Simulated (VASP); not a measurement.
A run of VASP 6.6.1 is set up as follows.

File run.py:

```python
from ase.calculators.vasp import Vasp
from ase.dft.bandgap import bandgap
from ase.io import read

atoms = read('POSCAR')
atoms.set_initial_magnetic_moments([2.0, 0.0])
calc = Vasp(
    directory='calc',
    xc='lda',
    pp='LDA',
    setups='minimal',
    prec='Accurate',
    encut=500,
    ediff=1e-06,
    ismear=0,
    sigma=0.1,
    lreal=False,
    lasph=True,
    nelm=120,
    algo='Normal',
    isif=2,
    lwave=False,
    lcharg=False,
    ispin=2,
    lorbit=11,
    lmaxmix=4,
    kpts=[8, 8, 8],
    gamma=True,
)
atoms.calc = calc

print('energy (eV):', atoms.get_potential_energy())
print('free energy (eV):', atoms.get_potential_energy(force_consistent=True))
print('forces (eV/A):')
print(atoms.get_forces())
print('stress (eV/A^3, Voigt):', atoms.get_stress())
print('Fermi level (eV):', calc.get_fermi_level())
print('moment (muB):', atoms.get_magnetic_moment())
print('site moments (muB):', atoms.get_magnetic_moments())
gap, top, bottom = bandgap(calc)
print('band gap (eV):', gap, 'from (spin, k, band)', top, 'to', bottom)
```

File POSCAR:

```
ScCo
1.0
    3.1450000000      0.0000000000      0.0000000000
    0.0000000000      3.1450000000      0.0000000000
    0.0000000000      0.0000000000      3.1450000000
Co Sc
1 1
Direct
    0.0000000000      0.0000000000      0.0000000000
    0.5000000000      0.5000000000      0.5000000000
```

Potentials or basis: VASP PAW LDA potentials, release 64 (Co, Sc_sv).

Command:

```console
$ python run.py
```

Task: What does it give for the site moments?

Result: Co +0.14; Sc -0.03 μB.

Task: Predict the net moment.

Result: 0.10 μB per cell.

Task: Estimate the pressure.

Result: -12.3 GPa.

Task: Predict the band gap on the k mesh.

Result: None (metal or under the smearing width).

Run time: the LDA single point behind this (2 atoms in its input) took 18 s of wall time on one MPI rank of AMD EPYC 9R45 (Zen 5). The host was shared with other jobs, which can slow a run.
